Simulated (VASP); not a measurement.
# Y2H2C (P-3m1) in VASP: further runs

Y2H2C is run at these levels: PBEsol; tasks: single point.

Everything below comes from runs of VASP 6.6.1. Logs are shortened: lines on timing, memory, paths and dates and some standing lists are left out, and cuts for length are marked.

## 1. The cell of the first run

Symmetry: P-3m1, No. 164, trigonal system. The conventional cell has a = 3.802 Å, b = 3.802 Å, c = 5.997 Å, α = 90.00°, β = 90.00°, γ = 120.00°. Within 3.0 Å of Y (site symmetry 3m) lie 4 H at 2.28 to 2.41 Å and 3 C at 2.58 Å. Within 3.0 Å of H (site symmetry 3m) lie 4 Y at 2.28 to 2.41 Å and 3 H at 2.54 Å. Within 3.4 Å of C (site symmetry -3m) lie 6 Y at 2.58 Å and 6 H at 3.22 Å.

## 2. Single point, PBEsol (strain +0.040 along x and y, +0.000 along z)

File INCAR:

```
SYSTEM = Y2H2C
ALGO = Normal
EDIFF = 1E-6
ENCUT = 520
GGA = PS
ISIF = 2
ISMEAR = 0
LASPH = .True.
LCHARG = .False.
LREAL = .False.
LWAVE = .False.
NBANDS = 22
NELM = 100
PREC = Accurate
SIGMA = 0.15
```

File KPOINTS:

```
k-points
0
Gamma
  18 18 8
  0 0 0
```

File POSCAR:

```
Y2H2C
1.0
    3.8018228895      0.0000000000      0.0000000000
   -1.9009114447      3.2924752030      0.0000000000
    0.0000000000      0.0000000000      5.9973000000
Y H C
2 2 1
Direct
    0.3333333333      0.6666666667      0.2265000000
    0.6666666667      0.3333333333      0.7735000000
    0.3333333333      0.6666666667      0.6070000000
    0.6666666667      0.3333333333      0.3930000000
    0.0000000000      0.0000000000      0.0000000000
```

Potentials or basis: VASP PAW PBE potentials, release 64 (Y_sv, H, C).

The run is started by

```
cat potpaw_PBE.64/Y_sv/POTCAR potpaw_PBE.64/H/POTCAR potpaw_PBE.64/C/POTCAR > POTCAR
mpirun -np 1 vasp_std > vasp.out
```

OUTCAR:

```text
SYSTEM = Y2H2C
   EDIFF = 1E-6
   ENCUT = 520
   GGA = PS
   ISIF = 2
   ISMEAR = 0
   LASPH = .True.
   LREAL = .False.
   NELM = 100
   PREC = Accurate

 ion  position               nearest neighbor table
   1  0.333  0.667  0.227-   3 2.28   4 2.41   4 2.41   4 2.41   5 2.58   5 2.58   5 2.58   2 3.49
                             2 3.49   2 3.49   2 3.95   2 3.95   2 3.95
   2  0.667  0.333  0.773-   4 2.28   3 2.41   3 2.41   3 2.41   5 2.58   5 2.58   5 2.58   1 3.49
                             1 3.49   1 3.49   1 3.95   1 3.95   1 3.95
   3  0.333  0.667  0.607-   1 2.28   2 2.41   2 2.41   2 2.41
   4  0.667  0.333  0.393-   2 2.28   1 2.41   1 2.41   1 2.41
   5  0.000  0.000  0.000-   1 2.58   2 2.58   1 2.58   2 2.58   2 2.58   1 2.58

  LATTYP: Found a hexagonal cell.
 ALAT       =     3.8018228895
 C/A-ratio  =     1.5774801126

  Lattice vectors:

 A1 = (   3.8018228895,   0.0000000000,   0.0000000000)
 A2 = (  -1.9009114447,   3.2924752030,   0.0000000000)
 A3 = (   0.0000000000,   0.0000000000,   5.9973000000)

Analysis of symmetry for initial positions (statically):
=====================================================================
 Subroutine PRICEL returns:
 Original cell was already a primitive cell.

 Routine SETGRP: Setting up the symmetry group for a
 hexagonal supercell.

 Subroutine GETGRP returns: Found 12 space group operations
 (whereof 12 operations were pure point group operations)
 out of a pool of 24 trial point group operations.

The static configuration has the point symmetry D_3d.

Analysis of symmetry for dynamics (positions and initial velocities):
=====================================================================
 Subroutine PRICEL returns:
 Original cell was already a primitive cell.

 Routine SETGRP: Setting up the symmetry group for a
 hexagonal supercell.

 Subroutine GETGRP returns: Found 12 space group operations
 (whereof 12 operations were pure point group operations)
 out of a pool of 24 trial point group operations.

The dynamic configuration has the point symmetry D_3d.

 Subroutine INISYM returns: Found 12 space group operations
 (whereof 12 operations are pure point group operations),
 and found     1 'primitive' translations

----------------------------------------------------------------------------------------

                                     Primitive cell

  volume of cell :      75.0706

  direct lattice vectors                    reciprocal lattice vectors
     3.801822889  0.000000000  0.000000000     0.263031716  0.151861432  0.000000000
    -1.900911445  3.292475203  0.000000000     0.000000000  0.303722865  0.000000000
     0.000000000  0.000000000  5.997300000     0.000000000  0.000000000  0.166741700

  length of vectors
     3.801822889  3.801822889  5.997300000     0.303722865  0.303722865  0.166741700

  position of ions in fractional coordinates (direct lattice)
     0.333333333  0.666666667  0.226500000
     0.666666667  0.333333333  0.773500000
     0.333333333  0.666666667  0.607000000
     0.666666667  0.333333333  0.393000000
     0.000000000  0.000000000  0.000000000

  ion indices of the primitive-cell ions
   primitive index   ion index
                 1           1
                 2           2
                 3           3
                 4           4
                 5           5

----------------------------------------------------------------------------------------

 KPOINTS: k-points

Automatic generation of k-mesh.
 Grid dimensions read from file:
 generate k-points for:   18   18    8

 Generating k-lattice:

  Cartesian coordinates                     Fractional coordinates (reciprocal lattice)
     0.014612873  0.008436746  0.000000000     0.055555556  0.000000000  0.000000000
     0.000000000  0.016873492  0.000000000     0.000000000  0.055555556  0.000000000
     0.000000000  0.000000000  0.020842713     0.000000000  0.000000000  0.125000000

  Length of vectors
     0.016873492  0.016873492  0.020842713

  Shift w.r.t. Gamma in fractional coordinates (k-lattice)
     0.000000000  0.000000000  0.000000000

 Subroutine IBZKPT returns following result:
 ===========================================

 Found    266 irreducible k-points:

 Following reciprocal coordinates:
            Coordinates               Weight
  0.000000  0.000000  0.000000      1.000000
  0.055556 -0.000000  0.000000      6.000000
  0.111111 -0.000000  0.000000      6.000000
  0.166667 -0.000000  0.000000      6.000000
  0.222222 -0.000000  0.000000      6.000000
  0.277778  0.000000  0.000000      6.000000
[... 16 lines left out ...]
  0.333333  0.111111  0.000000     12.000000
  0.388889  0.111111  0.000000     12.000000
 [... further k-points ...]
   k-points           NKPTS =    266   k-points in BZ     NKDIM =    266   number of bands    NBANDS=     22
   number of dos      NEDOS =    301   number of ions     NIONS =      5
   total plane-waves  NPLWV =  37632
   dimension x,y,z NGX =    28 NGY =   28 NGZ =   48
   dimension x,y,z NGXF=    56 NGYF=   56 NGZF=   96
   ions per type =               2   2   1
   NGX,Y,Z   is equivalent  to a cutoff of  12.24, 12.24, 13.31 a.u.
   NGXF,Y,Z  is equivalent  to a cutoff of  24.49, 24.49, 26.61 a.u.
 SYSTEM =  Y2H2C
   PREC   = accura    normal or accurate (medium, high low for compatibility)
   ISTART =      0    job   : 0-new  1-cont  2-samecut
   ICHARG =      2    charge: 1-file 2-atom 10-const
   ISPIN  =      1    spin polarized calculation?
   LNONCOLLINEAR =      F non collinear calculations
   LSORBIT =      F    spin-orbit coupling
   LASPH  =      T    aspherical Exc in radial PAW
   ENCUT  =  520.0 eV  38.22 Ry    6.18 a.u.   7.07  7.07 11.15*2*pi/ulx,y,z
   NELM   =    100;   NELMIN=  2; NELMDL= -5     # of ELM steps
   EDIFF  = 0.1E-05   stopping-criterion for ELM
   LREAL  =      F    real-space projection
   EDIFFG = 0.1E-04   stopping-criterion for IOM
   NSW    =      0    number of steps for IOM
   IBRION =     -1    ionic relax: 0-MD 1-quasi-New 2-CG
   NFREE  =      0    steps in history (QN), initial steepest desc. (CG)
   ISIF   =      2    stress and relaxation
   ISYM   =      2    0-nonsym 1-usesym 2-fastsym
   POTIM  = 0.5000    time-step for ionic-motion
   TEBEG  =    0.0;   TEEND  =   0.0 temperature during run
   PSTRESS=    0.0 pullay stress
   NELECT =      28.0000    total number of electrons
   NUPDOWN=      -1.0000    fix difference up-down
   EMIN   =  10.00;   EMAX   =-10.00  energy-range for DOS
   EFERMI =   0.00;   METHOD = LEGACY
   ISMEAR =     0;   SIGMA  =   0.15  broadening in eV -4-tet -1-fermi 0-gaus
   EFERMI_NEDOS =   21; number of points for ismear=-14 and -15
   IALGO  =     38    algorithm
   IMIX   =      4    mixing-type and parameters
     AMIX     =   0.40;   BMIX     =  1.00
     AMIX_MAG =   1.60;   BMIX_MAG =  1.00
  volume/ion in A,a.u.               =      15.01       101.32
  Fermi-wavevector in a.u.,A,eV,Ry     =   1.178431  2.226911 18.894402  1.388699
  Thomas-Fermi vector in A             =   2.314760
   LORBIT       =      0    0 simple, 1 ext, 2 COOP (PROOUT), +10 PAW based schemes
   GGA     = PS    functional components
   LHFCALC =     F    Hartree Fock is set to
   AEXX    =    0.0000 exact exchange contribution
   IVDW    =     0    specifies the selected vdW correction
   LEPSILON=     F    determine dielectric tensor
   LRPA    =     F    only Hartree local field effects (RPA)
 non-spin polarized calculation
 Gauss-broadening in eV      SIGMA  =   0.15
  energy-cutoff  :      520.00
  volume of cell :       75.07
 maximum number of plane-waves:      2043
   NGX = 15   NGY = 15   NGZ = 23

 number of electron      28.0000002 magnetization

 Free energy of the ion-electron system (eV)
  ---------------------------------------------------
  ext. energy  EPLUGINS =         0.00000000
  ---------------------------------------------------
  free energy    TOTEN  =       -32.52607073 eV

  energy without entropy =      -32.52046762  energy(sigma->0) =      -32.52326917

 E-fermi :   2.5782     XC(G=0): -10.0037

 val. band max:        2.5760916216   @ k =   0.1111  -0.0000   0.1250
 cond. band min:       2.5840077040   @ k =   0.4444  -0.0000   0.1250
 fundamental gap:      0.0079160824
 Fermi energy:         2.5782134169

 k-point     1 :       0.0000    0.0000    0.0000
  band No.  band energies     occupation
      1     -39.1029      2.00000
      2     -39.0451      2.00000
      3     -19.4249      2.00000
      4     -19.0024      2.00000
      5     -19.0024      2.00000
      6     -18.9301      2.00000
[... 14 lines left out ...]
     21       6.8023      0.00000
     22       7.8136      0.00000

 k-point     2 :       0.0556   -0.0000    0.0000
  band No.  band energies     occupation
      1     -39.1018      2.00000
      2     -39.0448      2.00000
      3     -19.4204      2.00000
      4     -19.0130      2.00000
      5     -19.0060      2.00000
      6     -18.9391      2.00000
[... 14 lines left out ...]
     21       6.9300      0.00000
     22       7.9977      0.00000

 k-point     3 :       0.1111   -0.0000    0.0000
  band No.  band energies     occupation
      1     -39.0987      2.00000
      2     -39.0440      2.00000
      3     -19.4072      2.00000
      4     -19.0426      2.00000
      5     -19.0158      2.00000
      6     -18.9647      2.00000
[... 14 lines left out ...]
     21       7.2203      0.00000
     22       8.2518      0.00000
[... 476 lines left out ...]
 k-point    23 :       0.3333    0.1111    0.0000
  band No.  band energies     occupation
      1     -39.0654      2.00000
      2     -39.0408      2.00000
      3     -19.3084      2.00000
      4     -19.2526      2.00000
      5     -19.1535      2.00000
      6     -19.0965      2.00000
[... 14 lines left out ...]
     21       8.1180      0.00000
     22       8.5233      0.00000

 k-point    24 :       0.3889    0.1111    0.0000
  band No.  band energies     occupation
      1     -39.0608      2.00000
      2     -39.0417      2.00000
      3     -19.3238      2.00000
      4     -19.2567      2.00000
      5     -19.1442      2.00000
      6     -19.1146      2.00000
[... 14 lines left out ...]
     21       8.0020      0.00000
     22       8.4649      0.00000

 [... further k-points ...]
[... 5 lines left out ...]
  --------------------------------------------------------------------------------------
  -------------------------------------------------------------------------------------
  Total       -5.1317274     -5.1317274     -2.8638995     -0.0000000      0.0000000     -0.0000000
  in kB     -109.5226632   -109.5226632    -61.1220885     -0.0000000      0.0000000     -0.0000000
  external PRESSURE =     -93.3891383 kB  Pullay stress =       0.0000000 kB

 VOLUME and BASIS-vectors are now :
 -----------------------------------------------------------------------------
  energy-cutoff  :      520.00
  volume of cell :       75.07
      direct lattice vectors                 reciprocal lattice vectors
     3.801822889  0.000000000  0.000000000     0.263031716  0.151861432  0.000000000
    -1.900911445  3.292475203  0.000000000     0.000000000  0.303722865  0.000000000
     0.000000000  0.000000000  5.997300000     0.000000000  0.000000000  0.166741700

 POSITION                                       TOTAL-FORCE (eV/Angst)
 -----------------------------------------------------------------------------------
     -0.00000      2.19498      1.35839         0.000000     -0.000000     -0.407506
      1.90091      1.09749      4.63891        -0.000000      0.000000      0.407506
     -0.00000      2.19498      3.64036         0.000000      0.000000      0.143397
      1.90091      1.09749      2.35694         0.000000      0.000000     -0.143397
      0.00000      0.00000      0.00000         0.000000      0.000000      0.000000
 -----------------------------------------------------------------------------------
    total drift:                                0.000000     -0.000000      0.000000

  FREE ENERGIE OF THE ION-ELECTRON SYSTEM (eV)
  ---------------------------------------------------
  free  energy   TOTEN  =       -32.5260707270 eV

  energy  without entropy=      -32.5204676178  energy(sigma->0) =      -32.52326917
```

Run time: 3 min. Hardware: 1 thread of Intel Xeon 6975P-C (Granite Rapids), shared host; peak memory 0.53 GiB.

What came out:

- Free energy: -32.5261 eV
- Pressure: -9.3 GPa
- Largest force: 0.408 eV/Å
- Band gap on the k mesh: zero (bands 14 and 15 overlap by 0.88 eV)

Forces in eV/Å, atoms in the order of the input:
```
Y    0.000  0.000 -0.408
Y    0.000  0.000  0.408
H    0.000  0.000  0.143
H    0.000  0.000 -0.143
C    0.000  0.000  0.000
```

Stress tensor (GPa, compression positive):
```
-10.95   0.00   0.00
  0.00 -10.95   0.00
  0.00   0.00  -6.11
```

Caveat: the cell differs from its parent crystal (strain +0.040 along x and y, +0.000 along z); the cell stands under tension; the PAW data sets were made with another functional, which shifts forces and pressure a little.

(Continued in part 2 of 2.)

The gap in the log of VASP goes by the Fermi energy; the results here count the filled bands.